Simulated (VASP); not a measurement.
# TiPd (P4/mmm) in VASP: single point with PBEsol

Aim: the single point of TiPd with PBEsol.

All numbers are computed with VASP 6.6.1; they aren't measurements. Logs are shortened: lines on timing, memory, paths and dates and some standing lists are left out, and cuts for length are marked.

## (1) The cell of the first run

It takes space group P4/mmm (No. 123, tetragonal). The conventional cell has a = 3.339 Å, b = 3.339 Å, c = 3.021 Å, α = 90.00°, β = 90.00°, γ = 90.00°. Ti (site symmetry 4/mmm) has 8 Pd at 2.80 Å and 6 Ti at 3.02 to 3.34 Å within 3.7 Å. Within 3.7 Å of Pd (site symmetry 4/mmm) lie 8 Ti at 2.80 Å and 6 Pd at 3.02 to 3.34 Å.

## (2) Single point, PBEsol (strain +0.050 along x and y, -0.050 along z)

Input file INCAR:

```
PREC = Accurate
ENCUT = 520
EDIFF = 1E-6
ISMEAR = 0
SIGMA = 0.15
LREAL = False
LASPH = True
NELM = 100
ALGO = Fast
ISIF = 2
LWAVE = False
LCHARG = False
GGA = PS
NBANDS = 18
```

Input file KPOINTS:

```
Automatic mesh
0
Gamma
  16 16 16
```

Input file POSCAR:

```
TiPd
1.0
    3.3390000000      0.0000000000      0.0000000000
    0.0000000000      3.3390000000      0.0000000000
    0.0000000000      0.0000000000      3.0210000000
Ti Pd
1 1
Direct
    0.5000000000      0.5000000000      0.5000000000
    0.0000000000      0.0000000000      0.0000000000
```

Potentials or basis: VASP PAW PBE potentials, release 64 (Ti_sv, Pd).

Started as:

```bash
> cat potpaw_PBE.64/Ti_sv/POTCAR potpaw_PBE.64/Pd/POTCAR > POTCAR
> mpirun -np 1 vasp_std > vasp.out
```

OUTCAR:

```text
PREC = Accurate
   ENCUT = 520
   EDIFF = 1E-6
   ISMEAR = 0
   LREAL = False
   LASPH = True
   NELM = 100
   ISIF = 2
   GGA = PS

 ion  position               nearest neighbor table
   1  0.500  0.500  0.500-   2 2.80   2 2.80   2 2.80   2 2.80   2 2.80   2 2.80   2 2.80   2 2.80

   2  0.000  0.000  0.000-   1 2.80   1 2.80   1 2.80   1 2.80   1 2.80   1 2.80   1 2.80   1 2.80

  LATTYP: Found a simple tetragonal cell.
 ALAT       =     3.3390000000
 C/A-ratio  =     0.9047619048

  Lattice vectors:

 A1 = (   3.3390000000,   0.0000000000,   0.0000000000)
 A2 = (   0.0000000000,   3.3390000000,   0.0000000000)
 A3 = (   0.0000000000,   0.0000000000,   3.0210000000)

Analysis of symmetry for initial positions (statically):
=====================================================================
 Subroutine PRICEL returns:
 Original cell was already a primitive cell.

 Routine SETGRP: Setting up the symmetry group for a
 simple tetragonal supercell.

 Subroutine GETGRP returns: Found 16 space group operations
 (whereof 16 operations were pure point group operations)
 out of a pool of 16 trial point group operations.

The static configuration has the point symmetry D_4h.

Analysis of symmetry for dynamics (positions and initial velocities):
=====================================================================
 Subroutine PRICEL returns:
 Original cell was already a primitive cell.

 Routine SETGRP: Setting up the symmetry group for a
 simple tetragonal supercell.

 Subroutine GETGRP returns: Found 16 space group operations
 (whereof 16 operations were pure point group operations)
 out of a pool of 16 trial point group operations.

The dynamic configuration has the point symmetry D_4h.

 Subroutine INISYM returns: Found 16 space group operations
 (whereof 16 operations are pure point group operations),
 and found     1 'primitive' translations

----------------------------------------------------------------------------------------

                                     Primitive cell

  volume of cell :      33.6809

  direct lattice vectors                    reciprocal lattice vectors
     3.339000000  0.000000000  0.000000000     0.299490866  0.000000000  0.000000000
     0.000000000  3.339000000  0.000000000     0.000000000  0.299490866  0.000000000
     0.000000000  0.000000000  3.021000000     0.000000000  0.000000000  0.331016220

  length of vectors
     3.339000000  3.339000000  3.021000000     0.299490866  0.299490866  0.331016220

  position of ions in fractional coordinates (direct lattice)
     0.500000000  0.500000000  0.500000000
     0.000000000  0.000000000  0.000000000

  ion indices of the primitive-cell ions
   primitive index   ion index
                 1           1
                 2           2

----------------------------------------------------------------------------------------

 KPOINTS: Automatic mesh

Automatic generation of k-mesh.
 Grid dimensions read from file:
 generate k-points for:   16   16   16

 Generating k-lattice:

  Cartesian coordinates                     Fractional coordinates (reciprocal lattice)
     0.018718179  0.000000000  0.000000000     0.062500000  0.000000000  0.000000000
     0.000000000  0.018718179  0.000000000     0.000000000  0.062500000  0.000000000
     0.000000000  0.000000000  0.020688514     0.000000000  0.000000000  0.062500000

  Length of vectors
     0.018718179  0.018718179  0.020688514

  Shift w.r.t. Gamma in fractional coordinates (k-lattice)
     0.000000000  0.000000000  0.000000000

 Subroutine IBZKPT returns following result:
 ===========================================

 Found    405 irreducible k-points:

 Following reciprocal coordinates:
            Coordinates               Weight
  0.000000  0.000000  0.000000      1.000000
  0.062500  0.000000  0.000000      4.000000
  0.125000  0.000000  0.000000      4.000000
  0.187500  0.000000  0.000000      4.000000
  0.250000  0.000000  0.000000      4.000000
  0.312500  0.000000  0.000000      4.000000
[... 16 lines left out ...]
  0.437500  0.125000  0.000000      8.000000
  0.500000  0.125000  0.000000      4.000000
 [... further k-points ...]
   k-points           NKPTS =    405   k-points in BZ     NKDIM =    405   number of bands    NBANDS=     18
   number of dos      NEDOS =    301   number of ions     NIONS =      2
   total plane-waves  NPLWV =  18816
   dimension x,y,z NGX =    28 NGY =   28 NGZ =   24
   dimension x,y,z NGXF=    56 NGYF=   56 NGZF=   48
   ions per type =               1   1
   NGX,Y,Z   is equivalent  to a cutoff of  13.94, 13.94, 13.21 a.u.
   NGXF,Y,Z  is equivalent  to a cutoff of  27.88, 27.88, 26.41 a.u.
 SYSTEM =  unknown system
   PREC   = accura    normal or accurate (medium, high low for compatibility)
   ISTART =      0    job   : 0-new  1-cont  2-samecut
   ICHARG =      2    charge: 1-file 2-atom 10-const
   ISPIN  =      1    spin polarized calculation?
   LNONCOLLINEAR =      F non collinear calculations
   LSORBIT =      F    spin-orbit coupling
   LASPH  =      T    aspherical Exc in radial PAW
   ENCUT  =  520.0 eV  38.22 Ry    6.18 a.u.   6.21  6.21  5.62*2*pi/ulx,y,z
   NELM   =    100;   NELMIN=  2; NELMDL= -5     # of ELM steps
   EDIFF  = 0.1E-05   stopping-criterion for ELM
   LREAL  =      F    real-space projection
   EDIFFG = 0.1E-04   stopping-criterion for IOM
   NSW    =      0    number of steps for IOM
   IBRION =     -1    ionic relax: 0-MD 1-quasi-New 2-CG
   NFREE  =      0    steps in history (QN), initial steepest desc. (CG)
   ISIF   =      2    stress and relaxation
   ISYM   =      2    0-nonsym 1-usesym 2-fastsym
   POTIM  = 0.5000    time-step for ionic-motion
   TEBEG  =    0.0;   TEEND  =   0.0 temperature during run
   PSTRESS=    0.0 pullay stress
   NELECT =      22.0000    total number of electrons
   NUPDOWN=      -1.0000    fix difference up-down
   EMIN   =  10.00;   EMAX   =-10.00  energy-range for DOS
   EFERMI =   0.00;   METHOD = LEGACY
   ISMEAR =     0;   SIGMA  =   0.15  broadening in eV -4-tet -1-fermi 0-gaus
   EFERMI_NEDOS =   21; number of points for ismear=-14 and -15
   IALGO  =     68    algorithm
   IMIX   =      4    mixing-type and parameters
     AMIX     =   0.40;   BMIX     =  1.00
     AMIX_MAG =   1.60;   BMIX_MAG =  1.00
  volume/ion in A,a.u.               =      16.84       113.64
  Fermi-wavevector in a.u.,A,eV,Ry     =   1.420434  2.684232 27.451578  2.017634
  Thomas-Fermi vector in A             =   2.541350
   LORBIT       =      0    0 simple, 1 ext, 2 COOP (PROOUT), +10 PAW based schemes
   GGA     = PS    functional components
   LHFCALC =     F    Hartree Fock is set to
   AEXX    =    0.0000 exact exchange contribution
   IVDW    =     0    specifies the selected vdW correction
   LEPSILON=     F    determine dielectric tensor
   LRPA    =     F    only Hartree local field effects (RPA)
 non-spin polarized calculation
 RMM-DIIS sequential band-by-band and
 Gauss-broadening in eV      SIGMA  =   0.15
  energy-cutoff  :      520.00
  volume of cell :       33.68
 maximum number of plane-waves:       928
 NGX is ok and might be reduce to    28
   NGX = 13   NGY = 13   NGZ = 11

 number of electron      21.9999995 magnetization

 Free energy of the ion-electron system (eV)
  ---------------------------------------------------
  ext. energy  EPLUGINS =         0.00000000
  ---------------------------------------------------
  free energy    TOTEN  =       -15.16429469 eV

  energy without entropy =      -15.12723378  energy(sigma->0) =      -15.14576423

 E-fermi :   8.8467     XC(G=0): -12.1899

 val. band max:        8.8463581857   @ k =   0.3750   0.1250   0.4375
 cond. band min:       8.8525319128   @ k =   0.4375   0.0625   0.1875
 fundamental gap:      0.0061737271
 Fermi energy:         8.8467014019

 k-point     1 :       0.0000    0.0000    0.0000
  band No.  band energies     occupation
      1     -48.4915      2.00000
      2     -24.8028      2.00000
      3     -24.8028      2.00000
      4     -24.6027      2.00000
      5       1.7856      2.00000
      6       4.0381      2.00000
[... 10 lines left out ...]
     17      15.5889      0.00000
     18      18.5813      0.00000

 k-point     2 :       0.0625    0.0000    0.0000
  band No.  band energies     occupation
      1     -48.4912      2.00000
      2     -24.8066      2.00000
      3     -24.8027      2.00000
      4     -24.6025      2.00000
      5       1.8486      2.00000
      6       4.0706      2.00000
[... 10 lines left out ...]
     17      15.7693      0.00000
     18      18.7191      0.00000

 k-point     3 :       0.1250    0.0000    0.0000
  band No.  band energies     occupation
      1     -48.4903      2.00000
      2     -24.8174      2.00000
      3     -24.8022      2.00000
      4     -24.6020      2.00000
      5       2.0347      2.00000
      6       4.1509      2.00000
[... 10 lines left out ...]
     17      16.2654      0.00000
     18      19.1166      0.00000

 k-point     4 :       0.1875    0.0000    0.0000
  band No.  band energies     occupation
      1     -48.4890      2.00000
      2     -24.8334      2.00000
      3     -24.8016      2.00000
      4     -24.6012      2.00000
      5       2.3343      2.00000
      6       4.2492      2.00000
[... 375 lines left out ...]
      4     -24.5974      2.00000
      5       3.7293      2.00000
      6       4.6630      2.00000
[... 10 lines left out ...]
     17      18.2074      0.00000
     18      21.6073      0.00000

 k-point    23 :       0.4375    0.1250    0.0000
  band No.  band energies     occupation
      1     -48.4828      2.00000
      2     -24.8952      2.00000
      3     -24.8116      2.00000
      4     -24.5968      2.00000
      5       4.0165      2.00000
      6       4.7820      2.00000
[... 10 lines left out ...]
     17      18.9888      0.00000
     18      20.8128      0.00000

 k-point    24 :       0.5000    0.1250    0.0000
  band No.  band energies     occupation
      1     -48.4825      2.00000
      2     -24.8989      2.00000
      3     -24.8114      2.00000
      4     -24.5967      2.00000
      5       4.1215      2.00000
      6       4.8757      2.00000
[... 10 lines left out ...]
     17      19.4997      0.00000
     18      20.3040      0.00000

 [... further k-points ...]

------------------------ aborting loop because EDIFF is reached ----------------------------------------

  FORCE on cell =-STRESS in cart. coord.  units (eV):
  Direction    XX          YY          ZZ          XY          YZ          ZX
  --------------------------------------------------------------------------------------
  -------------------------------------------------------------------------------------
  Total       -2.5795332     -2.5795332     -3.1030966      0.0000000     -0.0000000      0.0000000
  in kB     -122.7066628   -122.7066628   -147.6122199      0.0000000     -0.0000000      0.0000000
  external PRESSURE =    -131.0085152 kB  Pullay stress =       0.0000000 kB

 VOLUME and BASIS-vectors are now :
 -----------------------------------------------------------------------------
  energy-cutoff  :      520.00
  volume of cell :       33.68
      direct lattice vectors                 reciprocal lattice vectors
     3.339000000  0.000000000  0.000000000     0.299490866  0.000000000  0.000000000
     0.000000000  3.339000000  0.000000000     0.000000000  0.299490866  0.000000000
     0.000000000  0.000000000  3.021000000     0.000000000  0.000000000  0.331016220

 POSITION                                       TOTAL-FORCE (eV/Angst)
 -----------------------------------------------------------------------------------
      1.66950      1.66950      1.51050         0.000000      0.000000      0.000000
      0.00000      0.00000      0.00000         0.000000      0.000000      0.000000
 -----------------------------------------------------------------------------------
    total drift:                                0.000000      0.000000      0.000000

  FREE ENERGIE OF THE ION-ELECTRON SYSTEM (eV)
  ---------------------------------------------------
  free  energy   TOTEN  =       -15.1642946895 eV

  energy  without entropy=      -15.1272337774  energy(sigma->0) =      -15.14576423
```

It took 3.9 min on 1 thread of Intel Xeon 6975P-C (Granite Rapids), shared host; peak memory 0.35 GiB.

What came out:

```
Free energy            : -15.1643 eV
Pressure               : -13.1 GPa
Band gap on the k mesh : zero (bands 11 and 12 overlap by 2.00 eV)
```

Caveat: the cell differs from its parent crystal (strain +0.050 along x and y, -0.050 along z); the cell stands under tension; the PAW data sets were made with another functional, which shifts forces and pressure a little.
